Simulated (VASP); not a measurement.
# MnPd in VASP: work function with PBE

Aim: the work function of MnPd with PBE.

Program: VASP 6.6.1. These are calculated values, not measurements. Logs are shortened: lines on timing, memory, paths and dates and some standing lists are left out, and cuts for length are marked.

## (1) The cell of the first run

The cell holds a slab with vacuum, 8 atoms: a = 3.110 Å, b = 3.110 Å, c = 25.885 Å, α = 90.00°, β = 90.00°, γ = 90.00°.

## (2) Work function, PBE, collinear spin, ferromagnetic start (the (1 0 0) slab of MnPd, cut from the database cell, not relaxed)

Contents of INCAR:

```
SYSTEM = MnPd
ALGO = Normal
DIPOL = 0.5 0.5 0.500
EDIFF = 1E-6
ENCUT = 520
GGA = PE
IDIPOL = 3
ISIF = 2
ISMEAR = 0
ISPIN = 2
LASPH = .True.
LCHARG = .True.
LDIPOL = .True.
LELF = .True.
LMAXMIX = 4
LORBIT = 11
LREAL = .False.
LVACPOTAV = .True.
LVHAR = .True.
LWAVE = .False.
MAGMOM = 0 0 0 0 4 4 4 4
NELM = 120
PREC = Accurate
SIGMA = 0.05
```

Contents of KPOINTS:

```
k-points
0
Gamma
  9 9 1
  0 0 0
```

Contents of POSCAR:

```
MnPd
1.0
    3.1101250800      0.0000000000      0.0000000000
    0.0000000000      3.1101250800      0.0000000000
    0.0000000000      0.0000000000     25.8854377800
Pd Mn
4 4
Direct
    0.5000000000      0.5000000000      0.2897381943
    0.5000000000      0.5000000000      0.4098877975
    0.5000000000      0.5000000000      0.5300374008
    0.5000000000      0.5000000000      0.6501870041
    0.0000000000      0.0000000000      0.3498129959
    0.0000000000      0.0000000000      0.4699625992
    0.0000000000      0.0000000000      0.5901122025
    0.0000000000      0.0000000000      0.7102618057
```

Potentials or basis: VASP PAW PBE potentials, release 64 (Pd, Mn_pv).

Command:

```console
$ cat potpaw_PBE.64/Pd/POTCAR potpaw_PBE.64/Mn_pv/POTCAR > POTCAR
$ mpirun -np 1 vasp_std > vasp.out
```

OUTCAR:

```text
SYSTEM = MnPd
   EDIFF = 1E-6
   ENCUT = 520
   GGA = PE
   ISIF = 2
   ISMEAR = 0
   ISPIN = 2
   LASPH = .True.
   LORBIT = 11
   LREAL = .False.
   NELM = 120
   PREC = Accurate

 ion  position               nearest neighbor table
   1  0.500  0.500  0.290-   5 2.69   5 2.69   5 2.69   5 2.69   2 3.11
   2  0.500  0.500  0.410-   5 2.69   5 2.69   5 2.69   5 2.69   6 2.69   6 2.69   6 2.69   6 2.69
                             1 3.11   3 3.11
   3  0.500  0.500  0.530-   6 2.69   6 2.69   6 2.69   6 2.69   7 2.69   7 2.69   7 2.69   7 2.69
                             2 3.11   4 3.11
   4  0.500  0.500  0.650-   7 2.69   7 2.69   7 2.69   7 2.69   8 2.69   8 2.69   8 2.69   8 2.69
                             3 3.11
   5  0.000  0.000  0.350-   2 2.69   2 2.69   2 2.69   2 2.69   1 2.69   1 2.69   1 2.69   1 2.69
                             6 3.11
   6  0.000  0.000  0.470-   3 2.69   3 2.69   3 2.69   3 2.69   2 2.69   2 2.69   2 2.69   2 2.69
                             5 3.11   7 3.11
   7  0.000  0.000  0.590-   4 2.69   4 2.69   4 2.69   4 2.69   3 2.69   3 2.69   3 2.69   3 2.69
                             8 3.11   6 3.11
   8  0.000  0.000  0.710-   4 2.69   4 2.69   4 2.69   4 2.69   7 3.11

  LATTYP: Found a simple tetragonal cell.
 ALAT       =     3.1101250800
 C/A-ratio  =     8.3229571526

  Lattice vectors:

 A1 = (   3.1101250800,   0.0000000000,   0.0000000000)
 A2 = (   0.0000000000,   3.1101250800,   0.0000000000)
 A3 = (   0.0000000000,   0.0000000000,  25.8854377800)

Analysis of symmetry for initial positions (statically):
=====================================================================
 Subroutine PRICEL returns:
 Original cell was already a primitive cell.

 Routine SETGRP: Setting up the symmetry group for a
 simple tetragonal supercell.

 Subroutine GETGRP returns: Found  8 space group operations
 (whereof  8 operations were pure point group operations)
 out of a pool of 16 trial point group operations.

The static configuration has the point symmetry C_4v.

Analysis of symmetry for dynamics (positions and initial velocities):
=====================================================================
 Subroutine PRICEL returns:
 Original cell was already a primitive cell.

 Routine SETGRP: Setting up the symmetry group for a
 simple tetragonal supercell.

 Subroutine GETGRP returns: Found  8 space group operations
 (whereof  8 operations were pure point group operations)
 out of a pool of 16 trial point group operations.

The dynamic configuration has the point symmetry C_4v.

Analysis of structural, dynamic, and magnetic symmetry:
=====================================================================
[... 165 lines left out ...]

 E-fermi :   2.1927     XC(G=0):  -6.7799

 val. band max:        2.1911069439   @ k =   0.4444   0.2222   0.0000
 cond. band min:       2.2228962941   @ k =   0.3333   0.3333   0.0000
 fundamental gap:      0.0317893501
 Fermi energy:         2.1927261897

 spin component 1

 k-point     1 :       0.0000    0.0000    0.0000
  band No.  band energies     occupation
      1     -48.4077      1.00000
      2     -48.2485      1.00000
      3     -48.2485      1.00000
      4     -47.8922      1.00000
      5     -47.8742      1.00000
      6     -47.8663      1.00000
[... 904 lines left out ...]
     57       5.1563      0.00000
     58       6.1457      0.00000
 Fermi energy:         2.1927261897

 spin component 2

 k-point     1 :       0.0000    0.0000    0.0000
  band No.  band energies     occupation
      1     -43.9774      1.00000
      2     -43.8887      1.00000
      3     -43.8887      1.00000
      4     -43.6881      1.00000
      5     -43.6659      1.00000
      6     -43.6483      1.00000
[... 904 lines left out ...]
     57       6.6196      0.00000
     58       7.3675      0.00000
 [bands above 58 left out]

------------------------ aborting loop because EDIFF is reached ----------------------------------------

  FORCE on cell =-STRESS in cart. coord.  units (eV):
  Direction    XX          YY          ZZ          XY          YZ          ZX
  --------------------------------------------------------------------------------------
  -------------------------------------------------------------------------------------
  Total       -1.9207903     -1.9207903      0.0532036      0.0000000      0.0000000      0.0000000
  in kB      -12.2907761    -12.2907761      0.3404396      0.0000000      0.0000000      0.0000000
  external PRESSURE =      -8.0803709 kB  Pullay stress =       0.0000000 kB

 VOLUME and BASIS-vectors are now :
 -----------------------------------------------------------------------------
  energy-cutoff  :      520.00
  volume of cell :      250.39
      direct lattice vectors                 reciprocal lattice vectors
     3.110125080  0.000000000  0.000000000     0.321530477  0.000000000  0.000000000
     0.000000000  3.110125080  0.000000000     0.000000000  0.321530477  0.000000000
     0.000000000  0.000000000 25.885437780     0.000000000  0.000000000  0.038631759

 POSITION                                       TOTAL-FORCE (eV/Angst)
 -----------------------------------------------------------------------------------
      1.55506      1.55506      7.50000         0.000000      0.000000      0.497763
      1.55506      1.55506     10.61013         0.000000      0.000000      0.109176
      1.55506      1.55506     13.72025        -0.000000     -0.000000      0.086571
      1.55506      1.55506     16.83038        -0.000000      0.000000      0.447262
      0.00000      0.00000      9.05506        -0.000000      0.000000     -0.783960
      0.00000      0.00000     12.16519        -0.000000      0.000000     -0.036141
      0.00000      0.00000     15.27531        -0.000000      0.000000      0.025215
      0.00000      0.00000     18.38544         0.000000      0.000000     -0.345887
 -----------------------------------------------------------------------------------
    total drift:                                0.000000     -0.000000      0.001264

  FREE ENERGIE OF THE ION-ELECTRON SYSTEM (eV)
  ---------------------------------------------------
  free  energy   TOTEN  =       -56.2372133983 eV

  energy  without entropy=      -56.2291327928  energy(sigma->0) =      -56.23317310

 vacuum level on the upper side and lower side of the slab         5.570         6.928

 total charge

# of ion       s       p       d       tot
------------------------------------------
    1        0.442   0.231   8.578   9.251
    2        0.527   0.467   8.520   9.514
    3        0.526   0.481   8.507   9.513
    4        0.529   0.487   8.504   9.519
    5        0.314   6.217   4.906  11.437
    6        0.313   6.226   4.921  11.460
    7        0.314   6.226   4.922  11.462
    8        0.313   6.147   4.901  11.360
--------------------------------------------------
tot          3.277  26.481  53.759  83.517

 magnetization (x)

# of ion       s       p       d       tot
------------------------------------------
    1       -0.023   0.015   0.322   0.314
    2       -0.036   0.005   0.375   0.344
    3       -0.034  -0.003   0.383   0.346
    4       -0.049  -0.026   0.351   0.276
    5        0.027   0.025   3.933   3.985
    6        0.028   0.022   3.903   3.953
    7        0.027   0.020   3.891   3.938
    8        0.044   0.033   4.066   4.142
--------------------------------------------------
tot         -0.016   0.091  17.225  17.299
```

OSZICAR:

```text
N       E                     dE             d eps       ncg     rms          rms(c)
DAV:   1     0.856749604909E+03    0.85675E+03   -0.51211E+04  4388   0.146E+03
DAV:   2    -0.182317599979E+02   -0.87498E+03   -0.82915E+03  3977   0.399E+02
DAV:   3    -0.605878959787E+02   -0.42356E+02   -0.40692E+02  4183   0.102E+02
[... 34 lines left out ...]
DAV:  38    -0.562372081020E+02   -0.10932E-04   -0.79656E-07  2685   0.347E-03    0.150E-03
DAV:  39    -0.562372110828E+02   -0.29808E-05   -0.27985E-07  2516   0.215E-03    0.955E-04
DAV:  40    -0.562372121107E+02   -0.10279E-05   -0.25412E-07  2387   0.281E-03    0.139E-03
DAV:  41    -0.562372131803E+02   -0.10696E-05   -0.12183E-07  2470   0.173E-03    0.174E-03
DAV:  42    -0.562372133983E+02   -0.21809E-06   -0.87121E-08  2508   0.142E-03
   1 F= -.56237213E+02 E0= -.56233173E+02  d E =-.808061E-02  mag=    18.2440
```

stdout:

```text
POSCAR found type information on POSCAR PdMn
 POSCAR found :  2 types and       8 ions
 scaLAPACK will be used
 LDA part: xc-table for (Slater+PW92), standard interpolation
 POSCAR, INCAR and KPOINTS ok, starting setup
 FFT: planning ... GRIDC
 FFT: planning ... GRID_SOFT
 FFT: planning ... GRID
 WAVECAR not read
 entering main loop
 -----------------------------------------------------------------------------
|                                                                             |
|           W    W    AA    RRRRR   N    N  II  N    N   GGGG   !!!           |
|           W    W   A  A   R    R  NN   N  II  NN   N  G    G  !!!           |
|           W    W  A    A  R    R  N N  N  II  N N  N  G       !!!           |
|           W WW W  AAAAAA  RRRRR   N  N N  II  N  N N  G  GGG   !            |
|           WW  WW  A    A  R   R   N   NN  II  N   NN  G    G                |
|           W    W  A    A  R    R  N    N  II  N    N   GGGG   !!!           |
|                                                                             |
|     Did not find any points to average over, which means that no vacuum     |
|     field-free region was found. Please increase the size of  your cell     |
|     in the dimension of the dipole correction to obtain accurate            |
|     workfunction values.                                                    |
|                                                                             |
 -----------------------------------------------------------------------------
```

Wall time 12 min (1 thread of Intel Xeon 6975P-C (Granite Rapids), shared host); peak memory 0.62 GiB.

What came out:

```yaml
Free_energy: -56.2372 eV
Largest_force: 0.784 eV/Å
Band_gap_on_the_k_mesh: none (metal or under the smearing width)
Net_moment: 18.24 μB per cell
Site_moments: Pd +0.31, +0.34, +0.35, +0.28; Mn +3.98, +3.95, +3.94, +4.14 μB
Valence_electrons_inside_the_program's_atomic_spheres: Pd 9.25, 9.51, 9.52; Mn 11.44, 11.46, 11.36
Work_function_of_the_upper_face: 3.38 eV
Work_function_of_the_lower_face: 4.74 eV
```

Forces in eV/Å, atoms in the order of the input:
```
Pd   0.000  0.000  0.498
Pd   0.000  0.000  0.109
Pd   0.000  0.000  0.087
Pd   0.000  0.000  0.447
Mn   0.000  0.000 -0.784
Mn   0.000  0.000 -0.036
Mn   0.000  0.000  0.025
Mn   0.000  0.000 -0.346
```
